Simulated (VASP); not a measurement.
# InAg3 (Pm-3m) in VASP: a series of runs, part 2 of 2

VASP 6.6.1. The steps go on from the part before.

## Step 6: Single point, PBEsol

This run uses another cell than the first one, of 17.72 Å³/atom.

File INCAR:

```
  PREC = Accurate
  ENCUT = 520
  EDIFF = 1E-6
  ISMEAR = 0
  SIGMA = 0.1
  LREAL = False
  LASPH = True
  NELM = 60
  ALGO = Fast
  ISIF = 2
  LWAVE = False
  LCHARG = False
  GGA = PS
  NBANDS = 31
```

File KPOINTS:

```
regular mesh
0
Gamma
  10 10 10
```

File POSCAR:

```
InAg3
1.0
    4.1381661908      0.0000000000      0.0000000000
    0.0000000000      4.1381661908      0.0000000000
    0.0000000000      0.0000000000      4.1381661908
In Ag
1 3
Direct
    0.0000000000      0.0000000000      0.0000000000
    0.0000000000      0.5000000000      0.5000000000
    0.5000000000      0.0000000000      0.5000000000
    0.5000000000      0.5000000000      0.0000000000
```

Potentials or basis: VASP PAW PBE potentials, release 64 (In_d, Ag).

The run is started by

```bash
$ cat potpaw_PBE.64/In_d/POTCAR potpaw_PBE.64/Ag/POTCAR > POTCAR
$ mpirun -np 1 vasp_std > vasp.out
```

OUTCAR:

```text
PREC = Accurate
   ENCUT = 520
   EDIFF = 1E-6
   ISMEAR = 0
   LREAL = False
   LASPH = True
   NELM = 60
   ISIF = 2
   GGA = PS

 ion  position               nearest neighbor table
   1  0.000  0.000  0.000-   2 2.93   3 2.93   4 2.93   2 2.93   3 2.93   2 2.93   4 2.93   2 2.93
                             3 2.93   4 2.93   3 2.93   4 2.93
   2  0.000  0.500  0.500-   1 2.93   3 2.93   4 2.93   1 2.93   4 2.93   1 2.93   3 2.93   1 2.93
                             3 2.93   4 2.93   4 2.93   3 2.93
   3  0.500  0.000  0.500-   1 2.93   2 2.93   4 2.93   1 2.93   4 2.93   2 2.93   4 2.93   4 2.93
                             1 2.93   2 2.93   1 2.93   2 2.93
   4  0.500  0.500  0.000-   1 2.93   2 2.93   3 2.93   2 2.93   3 2.93   1 2.93   3 2.93   3 2.93
                             1 2.93   2 2.93   2 2.93   1 2.93

  LATTYP: Found a simple cubic cell.
 ALAT       =     4.1381661908

  Lattice vectors:

 A1 = (   4.1381661908,   0.0000000000,   0.0000000000)
 A2 = (   0.0000000000,   4.1381661908,   0.0000000000)
 A3 = (   0.0000000000,   0.0000000000,   4.1381661908)

Analysis of symmetry for initial positions (statically):
=====================================================================
 Subroutine PRICEL returns:
 Original cell was already a primitive cell.

 Routine SETGRP: Setting up the symmetry group for a
 simple cubic supercell.

 Subroutine GETGRP returns: Found 48 space group operations
 (whereof 48 operations were pure point group operations)
 out of a pool of 48 trial point group operations.

The static configuration has the point symmetry O_h .

Analysis of symmetry for dynamics (positions and initial velocities):
=====================================================================
 Subroutine PRICEL returns:
 Original cell was already a primitive cell.

 Routine SETGRP: Setting up the symmetry group for a
 simple cubic supercell.

 Subroutine GETGRP returns: Found 48 space group operations
 (whereof 48 operations were pure point group operations)
 out of a pool of 48 trial point group operations.
[... 127 lines left out ...]
  Fermi-wavevector in a.u.,A,eV,Ry     =   1.417488  2.678665 27.337824  2.009273
  Thomas-Fermi vector in A             =   2.538713
   LORBIT       =      0    0 simple, 1 ext, 2 COOP (PROOUT), +10 PAW based schemes
   GGA     = PS    functional components
   LHFCALC =     F    Hartree Fock is set to
   AEXX    =    0.0000 exact exchange contribution
   IVDW    =     0    specifies the selected vdW correction
   LEPSILON=     F    determine dielectric tensor
   LRPA    =     F    only Hartree local field effects (RPA)
 non-spin polarized calculation
 RMM-DIIS sequential band-by-band and
 Gauss-broadening in eV      SIGMA  =   0.10
  energy-cutoff  :      520.00
  volume of cell :       70.86
 maximum number of plane-waves:      1935
 NGX is ok and might be reduce to    32
   NGX = 15   NGY = 15   NGZ = 15

 number of electron      45.9999997 magnetization

 Free energy of the ion-electron system (eV)
  ---------------------------------------------------
  ext. energy  EPLUGINS =         0.00000000
  ---------------------------------------------------
  free energy    TOTEN  =       -13.15874571 eV

  energy without entropy =      -13.15409246  energy(sigma->0) =      -13.15641909

 E-fermi :   9.2630     XC(G=0): -12.2625

 val. band max:        9.2540898376   @ k =   0.2000   0.1000   0.1000
 cond. band min:       9.2715778019   @ k =   0.5000   0.3000   0.3000
 fundamental gap:      0.0174879644
 Fermi energy:         9.2630187269

 k-point     1 :       0.0000    0.0000    0.0000
  band No.  band energies     occupation
      1      -5.4884      2.00000
      2      -5.4884      2.00000
      3      -5.4502      2.00000
      4      -5.4502      2.00000
      5      -5.4502      2.00000
      6      -0.2587      2.00000
[... 805 lines left out ...]
     30      17.8201      0.00000
     31      17.8609      0.00000

 [... further k-points ...]

------------------------ aborting loop because EDIFF is reached ----------------------------------------

  FORCE on cell =-STRESS in cart. coord.  units (eV):
  Direction    XX          YY          ZZ          XY          YZ          ZX
  --------------------------------------------------------------------------------------
  -------------------------------------------------------------------------------------
  Total       -0.0595893     -0.0595893     -0.0595893     -0.0000000      0.0000000     -0.0000000
  in kB       -1.3472708     -1.3472708     -1.3472708     -0.0000000      0.0000000     -0.0000000
  external PRESSURE =      -1.3472708 kB  Pullay stress =       0.0000000 kB

 VOLUME and BASIS-vectors are now :
 -----------------------------------------------------------------------------
  energy-cutoff  :      520.00
  volume of cell :       70.86
      direct lattice vectors                 reciprocal lattice vectors
     4.138166191  0.000000000  0.000000000     0.241652934  0.000000000  0.000000000
     0.000000000  4.138166191  0.000000000     0.000000000  0.241652934  0.000000000
     0.000000000  0.000000000  4.138166191     0.000000000  0.000000000  0.241652934

 POSITION                                       TOTAL-FORCE (eV/Angst)
 -----------------------------------------------------------------------------------
      0.00000      0.00000      0.00000         0.000000      0.000000      0.000000
      0.00000      2.06908      2.06908         0.000000      0.000000      0.000000
      2.06908      0.00000      2.06908         0.000000      0.000000      0.000000
      2.06908      2.06908      0.00000         0.000000      0.000000      0.000000
 -----------------------------------------------------------------------------------
    total drift:                                0.000000     -0.000000     -0.000000

  FREE ENERGIE OF THE ION-ELECTRON SYSTEM (eV)
  ---------------------------------------------------
  free  energy   TOTEN  =       -13.1587457120 eV

  energy  without entropy=      -13.1540924635  energy(sigma->0) =      -13.15641909
```

OSZICAR:

```text
N       E                     dE             d eps       ncg     rms          rms(c)
DAV:   1     0.396657221746E+03    0.39666E+03   -0.22443E+04  3503   0.180E+03
DAV:   2     0.108987511863E+02   -0.38576E+03   -0.36236E+03  3570   0.439E+02
DAV:   3    -0.139578070287E+02   -0.24857E+02   -0.24410E+02  3927   0.115E+02
DAV:   4    -0.145356701225E+02   -0.57786E+00   -0.57747E+00  4079   0.159E+01
DAV:   5    -0.145591632853E+02   -0.23493E-01   -0.23492E-01  4999   0.336E+00    0.106E+01
RMM:   6    -0.132257264305E+02    0.13334E+01   -0.43763E+00  3629   0.132E+01    0.637E+00
RMM:   7    -0.131775419461E+02    0.48184E-01   -0.16187E-01  4190   0.384E+00    0.355E+00
RMM:   8    -0.131589021839E+02    0.18640E-01   -0.41525E-02  4101   0.152E+00    0.377E-01
RMM:   9    -0.131585830845E+02    0.31910E-03   -0.91049E-03  4860   0.999E-01    0.139E-01
RMM:  10    -0.131587088538E+02   -0.12577E-03   -0.21268E-03  4786   0.332E-01    0.137E-01
RMM:  11    -0.131587538384E+02   -0.44985E-04   -0.52971E-04  5361   0.191E-01    0.718E-02
RMM:  12    -0.131587408550E+02    0.12983E-04   -0.14591E-04  4253   0.971E-02    0.339E-02
RMM:  13    -0.131587448786E+02   -0.40236E-05   -0.49093E-05  5423   0.482E-02    0.408E-03
RMM:  14    -0.131587457120E+02   -0.83345E-06   -0.88006E-06  3397   0.180E-02
   1 F= -.13158746E+02 E0= -.13156419E+02  d E =-.465325E-02
```

stdout:

```text
POSCAR found type information on POSCAR InAg
 POSCAR found :  2 types and       4 ions
 scaLAPACK will be used
 -----------------------------------------------------------------------------
|                                                                             |
|                                                                             |
|     You enforced a specific xc type in the INCAR file but a different       |
|     I HOPE YOU KNOW WHAT YOU ARE DOING!                                     |
|                                                                             |
 -----------------------------------------------------------------------------

 LDA part: xc-table for (Slater+PW92), standard interpolation
 POSCAR, INCAR and KPOINTS ok, starting setup
 FFT: planning ... GRIDC
 FFT: planning ... GRID_SOFT
 FFT: planning ... GRID
 WAVECAR not read
 entering main loop
```

Run time: 2.2 min. Hardware: 1 thread of Intel Xeon 8259CL, shared host; peak memory 0.25 GiB.

What came out:

| Property | Result |
| --- | --- |
| Free energy | -13.1587 eV |
| Pressure | -0.1 GPa |
| Band gap on the k mesh | zero (bands 23 and 24 overlap by 5.08 eV) |

Caveat: the PAW data sets were made with another functional, which shifts forces and pressure a little; spin-orbit coupling is left out, which moves the levels of the heavy elements.

## Step 7: The runs side by side

| task | cell | k mesh | cutoff (eV) | smearing | gap on the mesh (eV) | pressure (GPa) |
| --- | --- | --- | --- | --- | --- | --- |
| single point | a = 4.112 Å, 4 atoms | 10 × 10 × 10 | 520 | fermi-dirac 0.15 eV | none | 2.0 |
| single point | a = 4.168 Å, 4 atoms | 10 × 10 × 10 | 520 | fermi-dirac 0.15 eV | none | -2.0 |
| relaxation of cell and atoms | relaxed to 25 GPa from a = 3.919 Å, 4 atoms | 12 × 12 × 12 | 600 | gaussian 0.1 eV | none | 25.0 |
| single point | a = 4.096 Å, 4 atoms | 10 × 10 × 10 | 520 | gaussian 0.1 eV | none | 3.5 |
| single point | a = 4.138 Å, 4 atoms | 10 × 10 × 10 | 520 | gaussian 0.1 eV | none | -0.1 |

Alike in all rows: level PBEsol; potentials or basis VASP PAW PBE potentials, release 64 (In_d, Ag); no spin polarisation.

Caveats: the PAW data sets were made with another functional, which shifts forces and pressure a little; spin-orbit coupling is left out, which moves the levels of the heavy elements; the cell is relaxed towards a set pressure, so the run minimises the enthalpy, not the energy (at least some runs); the cell stands under pressure (at least some runs).

Absolute energies hang on the potentials; compare differences alone.
